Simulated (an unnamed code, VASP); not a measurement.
# Cross-check of Se (Selenium) between VASP and the unnamed code, part 2 of 2

Aim: how closely do two programs agree when they are given the same cell, functional and k mesh? Of the first pair: The structure shown is the start of the unnamed-code relaxation below; VASP solves that cell, so the two are compared at the walk's first step.

VASP 6.6.1 and the unnamed code.

So far: Set-up; the unnamed code: relaxation, HSE06.

## Step 3: VASP: single point, HSE06, start cell, pair 1

Level of this step: HSE06; plane waves and PAW (Se) (VASP).

The same cell, functional and mesh now go to VASP, with its own data sets.

Lines of VASP's logs that name or quote its potential files are left out.

The run reads the wave functions of an earlier VASP run, which isn't shown here.

File INCAR:

```
SYSTEM = Se
PREC = Accurate
ENCUT = 400
EDIFF = 1E-06
NELM = 100
ISMEAR = 0
SIGMA = 0.01
LREAL = .FALSE.
ALGO = Normal
LHFCALC = .TRUE.
AEXX = 0.25
GGA = PE
HFSCREEN = 0.208
LASPH = .TRUE.
NBANDS = 15
PRECFOCK = Fast
LORBIT = 11
LWAVE = .FALSE.
LCHARG = .FALSE.
KPAR = 16
ISIF = 2
```

File POSCAR:

```
Se
1.0
    4.0382130000      0.0000000000      0.0000000000
   -2.0191060000      3.4971950000      0.0000000000
    0.0000000000      0.0000000000      5.1206470000
Se
3
Direct
    0.2487350221      0.0000000000      0.3333332682
    0.9999998631      0.2487350577      0.6666665365
    0.7512647241      0.7512646564      0.0000000000
```

File KPOINTS:

```
Automatic mesh
0
Gamma
6 6 4
0 0 0
```

PAW data sets: Se (PBE family, release 64).

Run with:

```bash
> mpirun -np 16 vasp_std
```

Numbers of over 12 decimals in the logs are rounded to 6 here.

The log of the run:

```text
[banner, memory and clock lines left out]
running   16 mpi-ranks, on    1 nodes
 distrk:  each k-point on    1 cores,   16 groups
 distr:  one band on    1 cores,    1 groups

 POSCAR found type information on POSCAR Se
 POSCAR found :  1 types and       3 ions
|                                                                             |
|           W    W    AA    RRRRR   N    N  II  N    N   GGGG   !!!           |
|           W    W   A  A   R    R  NN   N  II  NN   N  G    G  !!!           |
|           W    W  A    A  R    R  N N  N  II  N N  N  G       !!!           |
|           W WW W  AAAAAA  RRRRR   N  N N  II  N  N N  G  GGG   !            |
|           WW  WW  A    A  R   R   N   NN  II  N   NN  G    G                |
|           W    W  A    A  R    R  N    N  II  N    N   GGGG   !!!           |
|                                                                             |
|     For optimal performance we recommend to set                             |
|       NCORE = 2 up to number-of-cores-per-socket                            |
|     NCORE specifies how many cores store one orbital (NPAR=cpu/NCORE).      |
|     This setting can greatly improve the performance of VASP for DFT.       |
|     The default, NCORE=1 might be grossly inefficient on modern             |
|     multi-core architectures or massively parallel machines. Do your        |
|     Unfortunately you need to use the default for GW and RPA                |
|     calculations (for HF NCORE is supported but not extensively tested      |
|     yet).                                                                   |
|                                                                             |

 LDA part: xc-table for (Slater+PW92), standard interpolation
 found WAVECAR, reading the header
 POSCAR, INCAR and KPOINTS ok, starting setup
 FFT: planning ... GRIDC
 FFT: planning ... GRID_SOFT
 FFT: planning ... GRID
 reading WAVECAR
 the WAVECAR file was read successfully
 initial charge from wavefunction
 entering main loop
       N       E                     dE             d eps       ncg     rms          rms(c)
DAV:   1    -0.130423254834E+02   -0.13042E+02   -0.68448E-01   720   0.604E+00    0.186E+00
DAV:   2    -0.130522011937E+02   -0.98757E-02   -0.30704E-02   797   0.105E+00    0.119E+00
DAV:   3    -0.130495252596E+02    0.26759E-02   -0.27049E-03   888   0.309E-01    0.685E-01
DAV:   4    -0.130486227863E+02    0.90247E-03   -0.91961E-04   902   0.189E-01    0.358E-01
DAV:   5    -0.130483698385E+02    0.25295E-03   -0.21594E-04   881   0.954E-02    0.191E-01
DAV:   6    -0.130482952896E+02    0.74549E-04   -0.51641E-05   881   0.477E-02    0.103E-01
DAV:   7    -0.130482736800E+02    0.21610E-04   -0.14525E-05   853   0.255E-02    0.560E-02
DAV:   8    -0.130482680029E+02    0.56771E-05   -0.43704E-06   804   0.141E-02    0.302E-02
DAV:   9    -0.130482668085E+02    0.11945E-05   -0.12613E-06   493   0.791E-03    0.165E-02
DAV:  10    -0.130482667745E+02    0.33950E-07   -0.49798E-07   472   0.536E-03
   1 F= -.13048267E+02 E0= -.13048267E+02  d E =-.344086E-28
```

Parts of OUTCAR (step 3):

```text
ion  position               nearest neighbor table
   1  0.249  0.000  0.333-   2 2.44   3 2.44
   2  1.000  0.249  0.667-   1 2.44   3 2.44
   3  0.751  0.751  0.000-   1 2.44   2 2.44

  LATTYP: Found a hexagonal cell.
 ALAT       =     4.0382130000
 C/A-ratio  =     1.2680477726

 Subroutine GETGRP returns: Found  6 space group operations
 (whereof  2 operations were pure point group operations)

The static configuration has the point symmetry C_2 .
 The point group associated with its full space group is D_3 .

 Found     24 irreducible k-points:

   k-points           NKPTS =     24   k-points in BZ     NKDIM =    144   number of bands    NBANDS=     15

   dimension x,y,z NGX =    28 NGY =   28 NGZ =   36
   dimension x,y,z NGXF=    56 NGYF=   56 NGZF=   72

   ENCUT  =  400.0 eV  29.40 Ry    5.42 a.u.   6.59  6.59  8.35*2*pi/ulx,y,z

   NELECT =      18.0000    total number of electrons

 k-points in reciprocal lattice and weights: Automatic mesh
   0.00000000  0.00000000  0.00000000       0.007
   0.16666667  0.00000000  0.00000000       0.042
   0.33333333  0.00000000  0.00000000       0.042
   0.50000000  0.00000000  0.00000000       0.021
   0.16666667  0.16666667  0.00000000       0.042
   0.33333333  0.16666667  0.00000000       0.083
   0.33333333  0.33333333  0.00000000       0.014
   0.00000000  0.00000000  0.25000000       0.014
   0.16666667  0.00000000  0.25000000       0.042
[...]
0.33333333  0.16666667  0.50000000       0.083
   0.33333333  0.33333333  0.50000000       0.014

  exchange ACFDT corr.  =         0.00000000  see jH, gK, PRB 81, 115126

 average (electrostatic) potential at core
       1 -51.6479       2 -51.6479       3 -51.6479

 E-fermi :   3.4634

 k-point     1 :       0.0000    0.0000    0.0000
  band No.  band energies     occupation
    ...
      5      -0.2471      2.00000
      6      -0.2471      2.00000
      7       1.2197      2.00000
      8       1.2197      2.00000
      9       2.6645      2.00000
     10       5.5922      0.00000
     11       5.5922      0.00000
     12       6.2530      0.00000
     13      10.5899      0.00000
     14      10.5899      0.00000
    ...

 k-point     2 :       0.1667    0.0000    0.0000
  band No.  band energies     occupation
    ...
      5      -0.9619      2.00000
      6      -0.4917      2.00000
      7       1.5457      2.00000
      8       2.0270      2.00000
      9       2.4984      2.00000
     10       5.4246      0.00000
     11       5.5665      0.00000
     12       6.3059      0.00000
     13      10.1529      0.00000
     14      10.5752      0.00000
    ...

 k-point     3 :       0.3333    0.0000    0.0000
  band No.  band energies     occupation
    ...
      5      -1.7339      2.00000
      6      -0.9577      2.00000
      7       0.6477      2.00000
      8       1.8563      2.00000
      9       2.3145      2.00000
     10       5.5520      0.00000
     11       5.8124      0.00000
     12       7.5537      0.00000
     13       8.9946      0.00000
     14      11.5877      0.00000
    ...

  Total        0.5541831      0.5541831     -0.4917706      0.0000001      0.0000000      0.0000000
  in kB       12.2780667     12.2780664    -10.8953003      0.0000018      0.0000000      0.0000000
  external PRESSURE =       4.5536110 kB  Pullay stress =       0.0000000 kB

  energy-cutoff  :      400.00
  volume of cell :       72.32
      direct lattice vectors                 reciprocal lattice vectors
     4.038213000  0.000000000  0.000000000     0.247634288  0.142971689  0.000000000
    -2.019106000  3.497195000  0.000000000     0.000000000  0.285943449  0.000000000
     0.000000000  0.000000000  5.120647000     0.000000000  0.000000000  0.195287822

 POSITION                                       TOTAL-FORCE (eV/Angst)
 -----------------------------------------------------------------------------------
      1.00444      0.00000      1.70688        -0.574086      0.000000      0.000000
      3.53599      0.86988      3.41376         0.287043     -0.497173      0.000000
      1.51688      2.62732      0.00000         0.287043      0.497173     -0.000000
 -----------------------------------------------------------------------------------
    total drift:                                0.000321      0.000335      0.000008

  FREE ENERGIE OF THE ION-ELECTRON SYSTEM (eV)
  ---------------------------------------------------
  free  energy   TOTEN  =       -13.0482667745 eV

  energy  without entropy=      -13.0482667745  energy(sigma->0) =      -13.04826677

 total charge
# of ion       s       p       d       tot
------------------------------------------
    1        1.536   2.169   0.058   3.763
    2        1.536   2.169   0.058   3.763
    3        1.536   2.169   0.058   3.763
--------------------------------------------------
tot          4.609   6.507   0.173  11.290

[... 3 further parts left out ...]
```

The run ends at a pressure of 0.46 GPa, with forces up to 0.57 eV/Å.

## Step 4: Differences

Known differences besides the potentials themselves: exact exchange at q = 0 is treated differently, which shows on coarse meshes; VASP keeps PBE cores, the unnamed code makes them for the functional; fixed occupations in the unnamed code, narrow Gaussian smearing in VASP; the data sets hold 48 valence electrons in the unnamed code (on its PAW soft_1 files) and 18 in VASP; the cutoff is 420 eV in the unnamed code and 400 eV in VASP; VASP takes a coarser grid for exact exchange (PRECFOCK = Fast). Total energies have different zeros and are not compared.

Forces (eV/Å; atoms numbered as in POSCAR):

```
atom       unnamed x, y, z          VASP x, y, z
 Se1  -0.548, 0.000, 0.000  -0.574, 0.000, 0.000
 Se2  0.274, -0.475, 0.000  0.287, -0.497, 0.000
 Se3   0.274, 0.475, 0.000   0.287, 0.497, 0.000
```

The forces differ by 15 meV/Å r.m.s., which is 4.5 % of the r.m.s. force of 0.331 eV/Å (both taken over all components).

## Step 5: unnamed code: relaxation, HSE06

This run makes the geometry at which the two programs are then compared. The cell compared in this pair holds 99.92 Å³, against 72.32 Å³ for the pair before.

The structure compared here is the end of the unnamed-code relaxation.

This is the run of step 2 again, met here at its other cell.

## Step 6: VASP: single point, HSE06, relaxed cell, pair 2

The same cell, functional and mesh now go to VASP, with its own data sets.

The run reads the wave functions of an earlier VASP run, which isn't shown here.

INCAR is that of step 3.

File POSCAR:

```
Se
1.0
    4.8609782969      0.0000000000      0.0000000000
   -2.4304891484      4.2097306924      0.0000000000
    0.0000000000      0.0000000000      4.8826353051
Se
3
Direct
    0.2004743352      0.0000000000      0.3333333333
    0.0000000000      0.2004743352      0.6666666667
    0.7995256648      0.7995256648      0.0000000000
```

KPOINTS is that of step 3.

Run with:

```bash
> mpirun -np 16 vasp_std
```

The log of the run:

```text
[banner, memory and clock lines left out]
running   16 mpi-ranks, on    1 nodes
[...]
[... a notice as in an earlier step ...]

 LDA part: xc-table for (Slater+PW92), standard interpolation
 found WAVECAR, reading the header
 POSCAR, INCAR and KPOINTS ok, starting setup
[...]
reading WAVECAR
 the WAVECAR file was read successfully
 initial charge from wavefunction
 entering main loop
       N       E                     dE             d eps       ncg     rms          rms(c)
DAV:   1    -0.132936206197E+02   -0.13294E+02   -0.66445E-01   720   0.604E+00    0.220E+00
DAV:   2    -0.133022364296E+02   -0.86158E-02   -0.30436E-02   797   0.102E+00    0.143E+00
DAV:   3    -0.133000212166E+02    0.22152E-02   -0.21743E-03   923   0.276E-01    0.823E-01
DAV:   4    -0.132992704198E+02    0.75080E-03   -0.66629E-04   881   0.163E-01    0.443E-01
DAV:   5    -0.132990490811E+02    0.22134E-03   -0.15802E-04   916   0.822E-02    0.242E-01
DAV:   6    -0.132989807210E+02    0.68360E-04   -0.39496E-05   944   0.421E-02    0.133E-01
DAV:   7    -0.132989605841E+02    0.20137E-04   -0.12535E-05   930   0.240E-02    0.727E-02
DAV:   8    -0.132989553820E+02    0.52021E-05   -0.42152E-06   867   0.141E-02    0.393E-02
DAV:   9    -0.132989544598E+02    0.92224E-06   -0.13338E-06   563   0.826E-03
   1 F= -.13298954E+02 E0= -.13298954E+02  d E =-.294153E-58
```

Hardware: 16 MPI ranks of AMD EPYC 9R45 (Zen 5), shared host.

Parts of OUTCAR (step 6):

```text
  Total       -0.0602857     -0.0602857     -0.1329109     -0.0000000      0.0000000      0.0000000
  in kB       -0.9667025     -0.9667025     -2.1312717     -0.0000000      0.0000000      0.0000000
  external PRESSURE =      -1.3548922 kB  Pullay stress =       0.0000000 kB

 POSITION                                       TOTAL-FORCE (eV/Angst)
 -----------------------------------------------------------------------------------
      0.97450      0.00000      1.62755        -0.029475      0.000000      0.000000
     -0.48725      0.84394      3.25509         0.014738     -0.025526      0.000000
      1.94324      3.36579      0.00000         0.014738      0.025526     -0.000000
 -----------------------------------------------------------------------------------
    total drift:                                0.000006      0.000004     -0.000001

  FREE ENERGIE OF THE ION-ELECTRON SYSTEM (eV)
  ---------------------------------------------------
  free  energy   TOTEN  =       -13.2989544598 eV

  energy  without entropy=      -13.2989544598  energy(sigma->0) =      -13.29895446

[... 1 part as in an earlier step ...]

[... 2 further parts left out ...]
[key lines of the parts left out:]
E-fermi :   0.4919
```

The run ends at a pressure of -0.14 GPa, with forces up to 0.029 eV/Å.

## Step 7: Differences

What differs besides the data sets and the points named for the pairs above, as far as they apply: the data sets hold 48 valence electrons in the unnamed code (on its PAW soft_1 files) and 18 in VASP; the unnamed code's pressure holds a Pulay correction, VASP's none. Total energies have different zeros and are not compared.

Compared:

```
              quantity  unnamed  VASP  difference
        pressure (GPa)   -0.01  -0.14       +0.13
gap on the k mesh (eV)   2.430  2.420      +0.010
```

The largest component of a force difference here is 29 meV/Å. A gap on the mesh is an upper bound, since the band edges may lie between its points.

## Step 8: Outcome

| Quantity | Value |
| --- | --- |
| r.m.s. force difference (single point, HSE06, start cell, pair 1) | 4.5 % of the r.m.s. force |
| r.m.s. force difference (single point, HSE06, relaxed cell, pair 2) | 17 meV/Å |

The r.m.s. force difference is 4.5 % of the r.m.s. force (single point, HSE06, start cell, pair 1), beyond the 3 % picked in this series as the mark of a large difference. The data sets hold unlike numbers of valence electrons (48 in the unnamed code and 18 in VASP), so part of the differences may come from the potentials. What causes the difference of the single point, HSE06, start cell, pair 1 pair stays open here. What causes the difference of the single point, HSE06, relaxed cell, pair 2 pair stays open here. How closely two codes agree says nothing of how well the functional describes the real material.

[Lines on the potential files, build, host, timing and source positions are cut from VASP's logs without a mark.]

[Logs are printed without paths, hosts, clocks, repeated set-up lines and the standing remarks that a program may print on its own settings, such as how far it seeks lower states.]

[Hosts, paths, dates, database ids (printed as entryN), source tags and the programs' standing remarks are cut or masked in the printed files.]

[VASP runs that did not converge can be left out without a line of their own.]
